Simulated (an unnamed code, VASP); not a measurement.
## MgTe in two plane-wave programs

Aim: how closely do two programs agree when they are given the same cell, functional and k mesh? The cell is taken from a series of runs on this material, whose earlier steps may have relaxed, scaled, displaced or heated it; both programs get it as it stands.

Calculated with the unnamed code; plane waves, with VASP 6.6.1 beside it; PBE.

**1. Starting point**

The structure is cubic, space group F-43m (No. 216). The conventional cell has a = 6.464 Å, b = 6.464 Å, c = 6.464 Å, α = 90.00°, β = 90.00°, γ = 90.00°. Nearest to Te lie 4 Mg at 2.80 Å. Mg has 4 Te at 2.80 Å nearest. Farther neighbours and most contacts between anions are not listed.

Structure file:

```cif
data_structure
_symmetry_space_group_name_H-M 'P 1'
_symmetry_Int_Tables_number 1
_cell_length_a 4.5707
_cell_length_b 4.5707
_cell_length_c 4.5707
_cell_angle_alpha 60.000
_cell_angle_beta 60.000
_cell_angle_gamma 60.000
_cell_volume 67.52
loop_
_atom_site_label
_atom_site_type_symbol
_atom_site_fract_x
_atom_site_fract_y
_atom_site_fract_z
_atom_site_occupancy
Te1 Te 0.25000 0.25000 0.25000 1
Mg2 Mg 0.00000 0.00000 0.00000 1
```

**2. VASP: single point, PBE**

A single point takes one fixed geometry, so differences don't come from the geometry; what else differs is listed under the comparison.

Lines of VASP's logs that name or quote its potential files are left out.

File INCAR:

```
SYSTEM = MgTe
PREC = Accurate
ENCUT = 520
EDIFF = 1E-7
ISMEAR = 0
SIGMA = 0.01
LREAL = .False.
LASPH = .True.
NELM = 80
ALGO = Normal
ISIF = 2
LWAVE = .False.
LCHARG = .False.
GGA = PE
NBANDS = 11
```

File POSCAR:

```
MgTe
1.0
    0.0000000000      3.2319988239      3.2319988239
    3.2319988239      0.0000000000      3.2319988239
    3.2319988239      3.2319988239      0.0000000000
Te Mg
1 1
Direct
    0.2500000000      0.2500000000      0.2500000000
    0.0000000000      0.0000000000      0.0000000000
```

File KPOINTS:

```
regular mesh
0
Gamma
  6 6 6
  0 0 0
```

Potentials, in the order of the species: Te and Mg (PBE family, release 64).

Started as:

```sh
mpirun -np 1 vasp_std > vasp.out
```

Numbers of over 12 decimals in the logs are rounded to 6 here.

Log:

```text
[banner, memory and clock lines left out]
POSCAR found type information on POSCAR TeMg
 POSCAR found :  2 types and       2 ions
 LDA part: xc-table for (Slater+PW92), standard interpolation
 POSCAR, INCAR and KPOINTS ok, starting setup
 FFT: planning ... GRIDC
 FFT: planning ... GRID_SOFT
 FFT: planning ... GRID
 WAVECAR not read
 entering main loop
N       E                     dE             d eps       ncg     rms          rms(c)
DAV:   1     0.212766931070E+02    0.21277E+02   -0.27375E+03   352   0.531E+02
DAV:   2    -0.509487428366E+01   -0.26372E+02   -0.25720E+02   408   0.810E+01
DAV:   3    -0.656909704444E+01   -0.14742E+01   -0.14719E+01   435   0.211E+01
DAV:   4    -0.659291254392E+01   -0.23815E-01   -0.23815E-01   411   0.313E+00
DAV:   5    -0.659350598986E+01   -0.59345E-03   -0.59344E-03   426   0.483E-01    0.285E+00
DAV:   6    -0.642031591902E+01    0.17319E+00   -0.30986E-01   391   0.190E+00    0.185E+00
DAV:   7    -0.639570998055E+01    0.24606E-01   -0.19861E-01   397   0.163E+00    0.945E-01
DAV:   8    -0.639928485876E+01   -0.35749E-02   -0.11780E-02   388   0.513E-01    0.190E-01
DAV:   9    -0.639917449792E+01    0.11036E-03   -0.46160E-04   412   0.107E-01    0.875E-02
DAV:  10    -0.639932964521E+01   -0.15515E-03   -0.31242E-04   391   0.820E-02    0.456E-02
DAV:  11    -0.639931912372E+01    0.10521E-04   -0.32887E-05   400   0.207E-02    0.673E-03
DAV:  12    -0.639932093380E+01   -0.18101E-05   -0.61226E-06   403   0.107E-02    0.706E-03
DAV:  13    -0.639932107055E+01   -0.13676E-06   -0.66458E-07   412   0.351E-03    0.177E-03
DAV:  14    -0.639932104949E+01    0.21063E-07   -0.42555E-08   400   0.106E-03
   1 F= -.63993210E+01 E0= -.63993210E+01  d E =-.506872E-18
```

OUTCAR, selected parts (step 2):

```text
 ion  position               nearest neighbor table
   1  0.250  0.250  0.250-   2 2.80   2 2.80   2 2.80   2 2.80
   2  0.000  0.000  0.000-   1 2.80   1 2.80   1 2.80   1 2.80

----------------------------------------------------------------------------------------

  volume of cell :      67.5217

  direct lattice vectors                    reciprocal lattice vectors
     0.000000000  3.231998824  3.231998824    -0.154703027  0.154703027  0.154703027
     3.231998824  0.000000000  3.231998824     0.154703027 -0.154703027  0.154703027
     3.231998824  3.231998824  0.000000000     0.154703027  0.154703027 -0.154703027

 Following reciprocal coordinates:
            Coordinates               Weight
  0.000000  0.000000  0.000000      1.000000
  0.166667  0.000000  0.000000      8.000000
  0.333333  0.000000  0.000000      8.000000
  0.500000  0.000000  0.000000      4.000000
  0.166667  0.166667  0.000000      6.000000
  0.333333  0.166667  0.000000     24.000000
  0.500000  0.166667  0.000000     24.000000
 -0.333333  0.166667  0.000000     24.000000
 -0.166667  0.166667  0.000000     12.000000
  0.333333  0.333333  0.000000      6.000000
  0.500000  0.333333  0.000000     24.000000
 -0.333333  0.333333  0.000000     12.000000
  0.500000  0.500000  0.000000      3.000000
  0.500000  0.333333  0.166667     24.000000
 -0.333333  0.333333  0.166667     24.000000
 -0.333333  0.500000  0.166667     12.000000
   k-points           NKPTS =     16   k-points in BZ     NKDIM =     16   number of bands    NBANDS=     11
   number of dos      NEDOS =    301   number of ions     NIONS =      2
   total plane-waves  NPLWV =  46656
   dimension x,y,z NGX =    36 NGY =   36 NGZ =   36
   dimension x,y,z NGXF=    72 NGYF=   72 NGZF=   72
   ions per type =               1   1
   NGX,Y,Z   is equivalent  to a cutoff of  13.09, 13.09, 13.09 a.u.
   NGXF,Y,Z  is equivalent  to a cutoff of  26.19, 26.19, 26.19 a.u.
 SYSTEM =  MgTe
   PREC   = accura    normal or accurate (medium, high low for compatibility)
[...]
ext. energy  EPLUGINS =         0.00000000
  ---------------------------------------------------
  free energy    TOTEN  =        -6.39932105 eV

  energy without entropy =       -6.39932105  energy(sigma->0) =       -6.39932105

 E-fermi :   1.9300

 val. band max:        1.8728218855   @ k =   0.0000   0.0000   0.0000
 cond. band min:       4.2835165628   @ k =   0.0000   0.0000   0.0000
 fundamental gap:      2.4106946773
 Fermi energy:         1.9299811308

 k-point     1 :       0.0000    0.0000    0.0000
  band No.  band energies     occupation
      1      -8.3043      2.00000
      2       1.8728      2.00000
      3       1.8728      2.00000
      4       1.8728      2.00000
      5       4.2835      0.00000
      6       7.3201      0.00000
      7       7.3201      0.00000
      8       7.3201      0.00000
      9      10.4458      0.00000
     10      10.4458      0.00000
     11      10.5798      0.00000

 k-point     2 :       0.1667    0.0000    0.0000
  band No.  band energies     occupation
      1      -8.1752      2.00000
      2       0.6886      2.00000
      3       1.7544      2.00000
      4       1.7544      2.00000
      5       5.1628      0.00000
      6       7.3657      0.00000
      7       7.5764      0.00000
      8       7.5764      0.00000
      9       9.8343      0.00000
     10       9.8343      0.00000
     11      11.0954      0.00000

 k-point     3 :       0.3333    0.0000    0.0000
  band No.  band energies     occupation
      1      -7.8844      2.00000
      2      -0.7537      2.00000
      3       1.5471      2.00000
      4       1.5471      2.00000
      5       5.2245      0.00000
      6       7.5571      0.00000
      7       7.5571      0.00000
      8       8.7476      0.00000
      9      10.4802      0.00000
     10      10.4802      0.00000
     11      10.5934      0.00000

------------------------ aborting loop because EDIFF is reached ----------------------------------------

  FORCE on cell =-STRESS in cart. coord.  units (eV):
  Direction    XX          YY          ZZ          XY          YZ          ZX
  --------------------------------------------------------------------------------------
  augment   -26.00946   -26.00946   -26.00946    -0.00000    -0.00000    -0.00000
  -------------------------------------------------------------------------------------
  Total        0.3075812      0.3075812      0.3075812      0.0000000      0.0000000      0.0000000
  in kB        7.2983856      7.2983856      7.2983856      0.0000000      0.0000000      0.0000000
  external PRESSURE =       7.2983856 kB  Pullay stress =       0.0000000 kB

 VOLUME and BASIS-vectors are now :
 -----------------------------------------------------------------------------
  energy-cutoff  :      520.00
  volume of cell :       67.52
      direct lattice vectors                 reciprocal lattice vectors
     0.000000000  3.231998824  3.231998824    -0.154703027  0.154703027  0.154703027
     3.231998824  0.000000000  3.231998824     0.154703027 -0.154703027  0.154703027
     3.231998824  3.231998824  0.000000000     0.154703027  0.154703027 -0.154703027

 POSITION                                       TOTAL-FORCE (eV/Angst)
 -----------------------------------------------------------------------------------
      1.61600      1.61600      1.61600        -0.000000      0.000000      0.000000
      0.00000      0.00000      0.00000         0.000000     -0.000000     -0.000000
 -----------------------------------------------------------------------------------
    total drift:                                0.000000      0.000000      0.000000

  FREE ENERGIE OF THE ION-ELECTRON SYSTEM (eV)
  ---------------------------------------------------
  free  energy   TOTEN  =        -6.3993210495 eV

  energy  without entropy=       -6.3993210495  energy(sigma->0) =       -6.39932105

[... 13 further parts left out ...]
```

The run ends at a pressure of 0.73 GPa.

**3. The unnamed code: single point, PBE**

The unnamed code runs on its default PAW (the set named soft_2) files.

The same cell, functional and mesh now go to the unnamed code, which takes its cutoff from its data sets.

File input.yaml:

```yaml
crystal:
  lattice:
    - [0.0, 3.2319988239, 3.2319988239]
    - [3.2319988239, 0.0, 3.2319988239]
    - [3.2319988239, 3.2319988239, 0.0]
  atoms:
    - { symbol: Te, position: [0.25, 0.25, 0.25] }
    - { symbol: Mg, position: [0.0, 0.0, 0.0] }
kpoints:
  mp_grid: { grid: [6, 6, 6] }
scf:
  occupations: { method: fixed }
hamiltonian:
  xc: pbe
  pseudopotentials: { kind: paw }
output:
  optics:
    e_range: [0, 15]
    de: 0.05
    sigma: 0.15
    nscf_kmesh: { grid: [9, 9, 9] }
    kdotp_interpolation: "off"
    bands: { spectra_wanted_up_to: 15 }
```

Started as:

```sh
dft run input.yaml --threads 4 --pin off --max-ram 8192MiB --backend cpu --events-out ev --progress --plain --runs-dir out
```

Log:

```text
Engine: dft, aarch64-unknown-linux-gnu
Pseudopotentials: kind: paw
Pseudopotential: Te, paw, valence charge 16, recommended cutoff 420 eV (normal), Te.paw
Pseudopotential: Mg, paw, valence charge 10, recommended cutoff 420 eV (normal), Mg.paw
Functional definition: PBE
  parameter kappa = 0.804
  parameter beta = 0.066725
  exchange = pbe_x(kappa = kappa, mu = beta*pi^2/3)
  correlation = pbe_c(beta = beta)
Crystal: 2 atoms, lattice volume = 67.522 Å³
Basis set: ecut = 420 eV, 1363 PW (Γ)
Bands: 17, of which v1, the nominal top of the filled ones, is band 13 counted from 1 (12 counted from 0)
Symmetry: 24 space group operations
Space group: F-43m (ITA 216), of the structure as read, at distance tolerance 4.1e-5 Å
k-points: 16 of 216 (time reversal used)
Non-local potential: Te, projectors of the file, l = 0: 2, l = 1: 2, l = 2: 2, l = 3: 2
Non-local potential: Mg, projectors of the file, l = 0: 3, l = 1: 2, l = 2: 1
PAW form: soft (Blöchl's): semilocal exchange-correlation on the pseudo side does not see the compensation charge
PAW one-centre angular grid: Te, 590 points (default); XC on 64 Gauss nodes
PAW one-centre angular grid: Mg, 110 points (default); XC on 64 Gauss nodes
Initial density: superposition of atomic densities (neutral atoms: chi_scale 0, normalization atom), corrected by the library's trained network
Initial wavefunctions: pseudopotential atomic-orbital guess
Functional: x = pbe(κ = 0.804, μ = 0.219515), c = pbe(β = 0.066725)
SCF iter   1: F=—  HF=-8905.520439 eV  |F-HF|=—  |Δ(HF+E_count)|=         —  Δρ=8.30e-4  dr2=8.48e-4  ethr=1.77e-3  ⟨swp⟩=5.0  Hψ=1232  notcnv=0  defer=28
preconditioner: auto → none  [insulator: Δε(μ)=2.409 eV  Ē_g=9.136 eV  n_scr=14 (ndim 8)  ℏωp=12.8 eV  f_vac=0.114  ε∞_Penn≈3.0]
SCF iter   2: F=—  HF=-8905.518858 eV  |F-HF|=—  |Δ(HF+E_count)|=   1.58e-3  Δρ=3.47e-4  dr2=8.28e-5  ethr=3.26e-6  ⟨swp⟩=2.5  Hψ=638  notcnv=0  defer=28
SCF iter   3: F=—  HF=-8905.518855 eV  |F-HF|=—  |Δ(HF+E_count)|=   3.03e-6  Δρ=9.81e-5  dr2=4.73e-6  ethr=3.18e-7  ⟨swp⟩=2.0  Hψ=484  notcnv=0  defer=28
SCF iter   4: F=—  HF=-8905.518860 eV  |F-HF|=—  |Δ(HF+E_count)|=   4.59e-6  Δρ=4.12e-5  dr2=8.24e-7  ethr=1.82e-8  ⟨swp⟩=2.0  Hψ=416  notcnv=0  defer=20
SCF iter   5: F=—  HF=-8905.518860 eV  |F-HF|=—  |Δ(HF+E_count)|=   5.01e-7  Δρ=8.72e-6  dr2=4.47e-8  ethr=3.17e-9  ⟨swp⟩=2.0  Hψ=336  notcnv=0
SCF iter   6: F=—  HF=-8905.518861 eV  |F-HF|=—  |Δ(HF+E_count)|=   6.15e-8  Δρ=9.60e-7  dr2=5.60e-10  ethr=1.72e-10  ⟨swp⟩=2.0  Hψ=464  notcnv=0
SCF iter   7: F=-8905.518861 eV  HF=-8905.518861 eV  |F-HF|=3.64e-12  |Δ(HF+E_count)|=   1.65e-9  Δρ=1.49e-7  dr2=9.10e-12  ethr=1.00e-12  ⟨swp⟩=5.4  Hψ=1343  notcnv=0
SCF 1 converged in 7 iterations: F = -8905.518861 eV  dr2 = 9.10e-12
  greatest PAW one-centre occupation: 1.000 electrons in one spin orbital (limit 2), on the Mg atom at site 1 (counted from 0), in its partial waves of l = 0
NSCF: frozen V_eff on 35 k-points
NSCF: frozen V_eff on 1 k-points
[...]
SCF converged after 7 iterations
Free energy (F): -8905.518861 eV
Harris-Foulkes:  -8905.518861 eV  (|F-HF|=3.64e-12)
Internal energy: -8905.518861 eV  (E = F + TS)
E sigma→0 (E₀):  -8905.518861 eV
Fermi energy:    4.300827 eV
--- Per-component energies (eV) ---
  E_band       = -668.111243
  E_kinetic    = 256.347672
  E_local      = -3310.793510  (includes V_loc(G=0)·N_el)
  E_nonlocal   = -214.110708
  E_hartree    = 1575.900372
  E_xc         = -153.228704
  E_vxc        = -141.496402  (∫ρ·V_xc dr)
  E_paw        = -4955.789546  (= ΣΔE_a)
  E_vpaw       = -409.858867  (= ΣTr[D̂ρ^β])
  E_aug_tail   = -0.000212  (compensation charges beyond the density's cutoff)
  E_ewald      = -2103.844226
  E_smearing   = -0.000000  (= −TS)
  E_closure    = 0.000000  (closes the sum)
  Σ components = -8905.518861   (vs F -8905.518861, Δ=0.00e0)
--- Band table (eV; the first three rows and the last of 16) ---
  k-point 0: bands = [... 9 lower, -5.8806, 4.3008, 4.3008, 4.3008, 6.7210, 9.7730, 9.7730, 9.7730]
  k-point 1: bands = [... 9 lower, -5.7515, 3.1209, 4.1832, 4.1832, 7.6006, 9.8112, 10.0296, 10.0296]
  k-point 2: bands = [... 9 lower, -5.4607, 1.6823, 3.9772, 3.9772, 7.6665, 10.0084, 10.0084, 11.1815]
  k-point 15: bands = [... 9 lower, -5.0892, 1.4988, 2.6355, 2.9244, 8.2230, 9.0366, 11.4066, 11.8056]
```

Wall time 3.8 s (4 threads of Arm Neoverse V2, shared host); peak memory 0.37 GiB.

The column dr2 measures how far the density is from self-consistency, as an energy; F and HF (Harris–Foulkes) agree once it is small.

**4. Comparison**

Known differences besides the potentials themselves: fixed occupations in the unnamed code, narrow Gaussian smearing in VASP; the data sets hold 26 valence electrons in the unnamed code (on its default PAW (the set named soft_2) files) and 8 in VASP; the cutoff is 420 eV in the unnamed code and 520 eV in VASP. Total energies have different zeros and are not compared.

Both answers:

```tsv
quantity	unnamed code	VASP	difference
gap on the k mesh (eV)	2.420	2.411	+0.009
```

A gap on the mesh is an upper bound, since the band edges may lie between its points.

**5. Results**

```json
{"difference in gap on the k mesh (single point, PBE)": "0.0095 eV"}
```

In words: The difference in gap on the k mesh is 0.0095 eV (single point, PBE), within the 0.08 eV picked in this series as the mark of a large difference. The data sets hold unlike numbers of valence electrons (26 in the unnamed code and 8 in VASP), so part of the differences may come from the potentials. How closely two codes agree says nothing of how well the functional describes the real material.

[Lines on the potential files, build, host, timing and source positions are cut from VASP's logs without a mark.]

[Logs are printed without paths, hosts, clocks, repeated set-up lines and the standing remarks that a program may print on its own settings, such as how far it seeks lower states.]

[Hosts, paths, dates, database ids (printed as entryN), source tags and the programs' standing remarks are cut or masked in the printed files.]

[VASP runs that did not converge can be left out without a line of their own.]
